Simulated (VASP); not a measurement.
# YIn (Pm-3m) in VASP: single point with PBEsol

Aim: the single point of YIn with PBEsol.

Program: VASP 6.6.1. These are calculated values, not measurements. Logs are shortened: lines on timing, memory, paths and dates and some standing lists are left out, and cuts for length are marked.

## 1. The cell of the first run

The structure is cubic, space group Pm-3m (No. 221). The conventional cell has a = 3.706 Å, b = 3.706 Å, c = 3.706 Å, α = 90.00°, β = 90.00°, γ = 90.00°. Y (site symmetry m-3m) has 8 In at 3.21 Å and 6 Y at 3.71 Å within 4.2 Å. In (site symmetry m-3m) has 8 Y at 3.21 Å and 6 In at 3.71 Å within 4.2 Å.

## 2. Single point, PBEsol

Input file INCAR:

```
PREC = Accurate ; ENCUT = 500
EDIFF = 1E-6 ; ISMEAR = -1
SIGMA = 0.1 ; LREAL = False
LASPH = True ; NELM = 120
ALGO = Normal ; ISIF = 2
LWAVE = False ; LCHARG = True
GGA = PS ; LELF = True
LVHAR = True ; NBANDS = 19
GGA_COMPAT = False
```

Input file KPOINTS:

```
regular mesh
0
Gamma
  7 7 7
```

Input file POSCAR:

```
YIn
1.0
    3.7059221684      0.0000000000      0.0000000000
    0.0000000000      3.7059221684      0.0000000000
    0.0000000000      0.0000000000      3.7059221684
Y In
1 1
Direct
    0.5000000000      0.5000000000      0.5000000000
    0.0000000000      0.0000000000      0.0000000000
```

Potentials or basis: VASP PAW PBE potentials, release 64 (Y_sv, In_d).

Started as:

```console
$ cat potpaw_PBE.64/Y_sv/POTCAR potpaw_PBE.64/In_d/POTCAR > POTCAR
$ mpirun -np 1 vasp_std > vasp.out
```

OUTCAR:

```text
PREC = Accurate
   ENCUT = 500
   EDIFF = 1E-6
   ISMEAR = -1
   LREAL = False
   LASPH = True
   NELM = 120
   ISIF = 2
   GGA = PS

 ion  position               nearest neighbor table
   1  0.500  0.500  0.500-   2 3.21   2 3.21   2 3.21   2 3.21   2 3.21   2 3.21   2 3.21   2 3.21

   2  0.000  0.000  0.000-   1 3.21   1 3.21   1 3.21   1 3.21   1 3.21   1 3.21   1 3.21   1 3.21

  LATTYP: Found a simple cubic cell.
 ALAT       =     3.7059221684

  Lattice vectors:

 A1 = (   3.7059221684,   0.0000000000,   0.0000000000)
 A2 = (   0.0000000000,   3.7059221684,   0.0000000000)
 A3 = (   0.0000000000,   0.0000000000,   3.7059221684)

Analysis of symmetry for initial positions (statically):
=====================================================================
 Subroutine PRICEL returns:
 Original cell was already a primitive cell.

 Routine SETGRP: Setting up the symmetry group for a
 simple cubic supercell.

 Subroutine GETGRP returns: Found 48 space group operations
 (whereof 48 operations were pure point group operations)
 out of a pool of 48 trial point group operations.

The static configuration has the point symmetry O_h .

Analysis of symmetry for dynamics (positions and initial velocities):
=====================================================================
 Subroutine PRICEL returns:
 Original cell was already a primitive cell.

 Routine SETGRP: Setting up the symmetry group for a
 simple cubic supercell.

 Subroutine GETGRP returns: Found 48 space group operations
 (whereof 48 operations were pure point group operations)
 out of a pool of 48 trial point group operations.

The dynamic configuration has the point symmetry O_h .

 Subroutine INISYM returns: Found 48 space group operations
 (whereof 48 operations are pure point group operations),
 and found     1 'primitive' translations

----------------------------------------------------------------------------------------

                                     Primitive cell

  volume of cell :      50.8966

  direct lattice vectors                    reciprocal lattice vectors
     3.705922168  0.000000000  0.000000000     0.269838371  0.000000000  0.000000000
     0.000000000  3.705922168  0.000000000     0.000000000  0.269838371  0.000000000
     0.000000000  0.000000000  3.705922168     0.000000000  0.000000000  0.269838371

  length of vectors
     3.705922168  3.705922168  3.705922168     0.269838371  0.269838371  0.269838371

  position of ions in fractional coordinates (direct lattice)
     0.500000000  0.500000000  0.500000000
     0.000000000  0.000000000  0.000000000

  ion indices of the primitive-cell ions
   primitive index   ion index
                 1           1
                 2           2

----------------------------------------------------------------------------------------

 KPOINTS: regular mesh

Automatic generation of k-mesh.
 Grid dimensions read from file:
 generate k-points for:    7    7    7

 Generating k-lattice:

  Cartesian coordinates                     Fractional coordinates (reciprocal lattice)
     0.038548339  0.000000000  0.000000000     0.142857143  0.000000000  0.000000000
     0.000000000  0.038548339  0.000000000     0.000000000  0.142857143  0.000000000
     0.000000000  0.000000000  0.038548339     0.000000000  0.000000000  0.142857143

  Length of vectors
     0.038548339  0.038548339  0.038548339

  Shift w.r.t. Gamma in fractional coordinates (k-lattice)
     0.000000000  0.000000000  0.000000000

 Subroutine IBZKPT returns following result:
 ===========================================

 Found     20 irreducible k-points:

 Following reciprocal coordinates:
            Coordinates               Weight
  0.000000  0.000000  0.000000      1.000000
  0.142857  0.000000  0.000000      6.000000
  0.285714  0.000000  0.000000      6.000000
  0.428571  0.000000  0.000000      6.000000
  0.142857  0.142857  0.000000     12.000000
  0.285714  0.142857  0.000000     24.000000
[... 12 lines left out ...]
  0.428571  0.428571  0.285714     24.000000
  0.428571  0.428571  0.428571      8.000000
   k-points           NKPTS =     20   k-points in BZ     NKDIM =     20   number of bands    NBANDS=     19
   number of dos      NEDOS =    301   number of ions     NIONS =      2
   total plane-waves  NPLWV =  21952
   dimension x,y,z NGX =    28 NGY =   28 NGZ =   28
   dimension x,y,z NGXF=    56 NGYF=   56 NGZF=   56
   ions per type =               1   1
   NGX,Y,Z   is equivalent  to a cutoff of  12.56, 12.56, 12.56 a.u.
   NGXF,Y,Z  is equivalent  to a cutoff of  25.12, 25.12, 25.12 a.u.
 SYSTEM =  unknown system
   PREC   = accura    normal or accurate (medium, high low for compatibility)
   ISTART =      0    job   : 0-new  1-cont  2-samecut
   ICHARG =      2    charge: 1-file 2-atom 10-const
   ISPIN  =      1    spin polarized calculation?
   LNONCOLLINEAR =      F non collinear calculations
   LSORBIT =      F    spin-orbit coupling
   LASPH  =      T    aspherical Exc in radial PAW
   ENCUT  =  500.0 eV  36.75 Ry    6.06 a.u.   6.76  6.76  6.76*2*pi/ulx,y,z
   NELM   =    120;   NELMIN=  2; NELMDL= -5     # of ELM steps
   EDIFF  = 0.1E-05   stopping-criterion for ELM
   LREAL  =      F    real-space projection
   EDIFFG = 0.1E-04   stopping-criterion for IOM
   NSW    =      0    number of steps for IOM
   IBRION =     -1    ionic relax: 0-MD 1-quasi-New 2-CG
   NFREE  =      0    steps in history (QN), initial steepest desc. (CG)
   ISIF   =      2    stress and relaxation
   ISYM   =      2    0-nonsym 1-usesym 2-fastsym
   POTIM  = 0.5000    time-step for ionic-motion
   TEBEG  =    0.0;   TEEND  =   0.0 temperature during run
   PSTRESS=    0.0 pullay stress
   NELECT =      24.0000    total number of electrons
   NUPDOWN=      -1.0000    fix difference up-down
   EMIN   =  10.00;   EMAX   =-10.00  energy-range for DOS
   EFERMI =   0.00;   METHOD = LEGACY
   ISMEAR =    -1;   SIGMA  =   0.10  broadening in eV -4-tet -1-fermi 0-gaus
   EFERMI_NEDOS =   21; number of points for ismear=-14 and -15
   IALGO  =     38    algorithm
   IMIX   =      4    mixing-type and parameters
     AMIX     =   0.40;   BMIX     =  1.00
     AMIX_MAG =   1.60;   BMIX_MAG =  1.00
  volume/ion in A,a.u.               =      25.45       171.73
  Fermi-wavevector in a.u.,A,eV,Ry     =   1.274233  2.407952 22.091378  1.623671
  Thomas-Fermi vector in A             =   2.407013
   LORBIT       =      0    0 simple, 1 ext, 2 COOP (PROOUT), +10 PAW based schemes
   GGA     = PS    functional components
   LHFCALC =     F    Hartree Fock is set to
   AEXX    =    0.0000 exact exchange contribution
   IVDW    =     0    specifies the selected vdW correction
   LEPSILON=     F    determine dielectric tensor
   LRPA    =     F    only Hartree local field effects (RPA)
 non-spin polarized calculation
  energy-cutoff  :      500.00
  volume of cell :       50.90
 maximum number of plane-waves:      1309
 NGX is ok and might be reduce to    28
   NGX = 13   NGY = 13   NGZ = 13

 number of electron      24.0000019 magnetization

 Free energy of the ion-electron system (eV)
  ---------------------------------------------------
  ext. energy  EPLUGINS =         0.00000000
  ---------------------------------------------------
  free energy    TOTEN  =       -10.93424135 eV

  energy without entropy =      -10.89979249  energy(sigma->0) =      -10.91701692

 E-fermi :   6.2273     XC(G=0): -10.5795

 val. band max:        6.1349001532   @ k =   0.2857   0.2857   0.2857
 cond. band min:       6.2312447705   @ k =   0.4286   0.1429   0.0000
 fundamental gap:      0.0963446172
 Fermi energy:         6.2273487467

 k-point     1 :       0.0000    0.0000    0.0000
  band No.  band energies     occupation
      1     -36.5404      2.00000
      2     -16.4830      2.00000
      3     -16.4830      2.00000
      4     -16.4830      2.00000
      5      -8.2148      2.00000
      6      -8.2148      2.00000
[... 11 lines left out ...]
     18       9.8271      0.00000
     19      13.2379      0.00000

 k-point     2 :       0.1429    0.0000    0.0000
  band No.  band energies     occupation
      1     -36.5374      2.00000
      2     -16.5331      2.00000
      3     -16.4797      2.00000
      4     -16.4797      2.00000
      5      -8.2115      2.00000
      6      -8.1859      2.00000
[... 11 lines left out ...]
     18      11.0136      0.00000
     19      14.1733      0.00000

 k-point     3 :       0.2857    0.0000    0.0000
  band No.  band energies     occupation
      1     -36.5308      2.00000
      2     -16.6433      2.00000
      3     -16.4724      2.00000
      4     -16.4724      2.00000
      5      -8.2042      2.00000
      6      -8.1235      2.00000
[... 11 lines left out ...]
     18      12.5774      0.00000
     19      13.8405      0.00000

 k-point     4 :       0.4286    0.0000    0.0000
  band No.  band energies     occupation
      1     -36.5255      2.00000
      2     -16.7296      2.00000
      3     -16.4664      2.00000
      4     -16.4664      2.00000
      5      -8.1983      2.00000
      6      -8.1307      2.00000
[... 11 lines left out ...]
     18      14.2967      0.00000
     19      14.3344      0.00000

 k-point     5 :       0.1429    0.1429    0.0000
  band No.  band energies     occupation
      1     -36.5345      2.00000
      2     -16.5332      2.00000
      3     -16.5243      2.00000
      4     -16.4761      2.00000
      5      -8.1963      2.00000
      6      -8.1700      2.00000
[... 11 lines left out ...]
     18      11.7870      0.00000
     19      14.9298      0.00000
[... 246 lines left out ...]
      2     -16.6090      2.00000
      3     -16.6025      2.00000
      4     -16.6025      2.00000
      5      -8.1749      2.00000
      6      -8.1494      2.00000
[... 11 lines left out ...]
     18      12.3085      0.00000
     19      13.5915      0.00000

 k-point    18 :       0.4286    0.2857    0.2857
  band No.  band energies     occupation
      1     -36.5073      2.00000
      2     -16.6841      2.00000
      3     -16.5954      2.00000
      4     -16.5946      2.00000
      5      -8.1903      2.00000
      6      -8.1539      2.00000
[... 11 lines left out ...]
     18      13.5202      0.00000
     19      13.5644      0.00000

 k-point    19 :       0.4286    0.4286    0.2857
  band No.  band energies     occupation
      1     -36.5023      2.00000
      2     -16.6741      2.00000
      3     -16.6733      2.00000
      4     -16.5867      2.00000
      5      -8.1893      2.00000
      6      -8.1621      2.00000
[... 11 lines left out ...]
     18      12.5249      0.00000
     19      14.1297      0.00000

 k-point    20 :       0.4286    0.4286    0.4286
  band No.  band energies     occupation
      1     -36.4972      2.00000
      2     -16.6659      2.00000
      3     -16.6659      2.00000
      4     -16.6656      2.00000
      5      -8.1738      2.00000
      6      -8.1633      2.00000
[... 11 lines left out ...]
     18      11.8920      0.00000
     19      13.9409      0.00000

------------------------ aborting loop because EDIFF is reached ----------------------------------------

  FORCE on cell =-STRESS in cart. coord.  units (eV):
  Direction    XX          YY          ZZ          XY          YZ          ZX
  --------------------------------------------------------------------------------------
  -------------------------------------------------------------------------------------
  Total       -0.0143272     -0.0143272     -0.0143272     -0.0000000     -0.0000000     -0.0000000
  in kB       -0.4510053     -0.4510053     -0.4510053     -0.0000000     -0.0000000     -0.0000000
  external PRESSURE =      -0.4510053 kB  Pullay stress =       0.0000000 kB

 VOLUME and BASIS-vectors are now :
 -----------------------------------------------------------------------------
  energy-cutoff  :      500.00
  volume of cell :       50.90
      direct lattice vectors                 reciprocal lattice vectors
     3.705922168  0.000000000  0.000000000     0.269838371  0.000000000  0.000000000
     0.000000000  3.705922168  0.000000000     0.000000000  0.269838371  0.000000000
     0.000000000  0.000000000  3.705922168     0.000000000  0.000000000  0.269838371

 POSITION                                       TOTAL-FORCE (eV/Angst)
 -----------------------------------------------------------------------------------
      1.85296      1.85296      1.85296         0.000000      0.000000      0.000000
      0.00000      0.00000      0.00000         0.000000      0.000000      0.000000
 -----------------------------------------------------------------------------------
    total drift:                               -0.000000      0.000000      0.000000

  FREE ENERGIE OF THE ION-ELECTRON SYSTEM (eV)
  ---------------------------------------------------
  free  energy   TOTEN  =       -10.9342413542 eV

  energy  without entropy=      -10.8997924868  energy(sigma->0) =      -10.91701692
```

Wall time 39 s (1 thread of Intel Xeon 8481C, shared host); peak memory 0.18 GiB.

What came out:

* Free energy: -10.9342 eV
* Pressure: 0.0 GPa
* Band gap on the k mesh: zero (bands 12 and 13 overlap by 1.07 eV)

Levels at points of the mesh, in eV from the Fermi level:
```
           k point  band 10  band 11  band 12  band 13  band 14  band 15
(0.00, 0.00, 0.00)    -8.27    -0.39    -0.39     3.06     3.06     3.06
```

Caveat: the PAW data sets were made with another functional, which shifts forces and pressure a little; spin-orbit coupling is left out, which moves the levels of the heavy elements.

The gap in the log of VASP goes by the Fermi energy; the results here count the filled bands.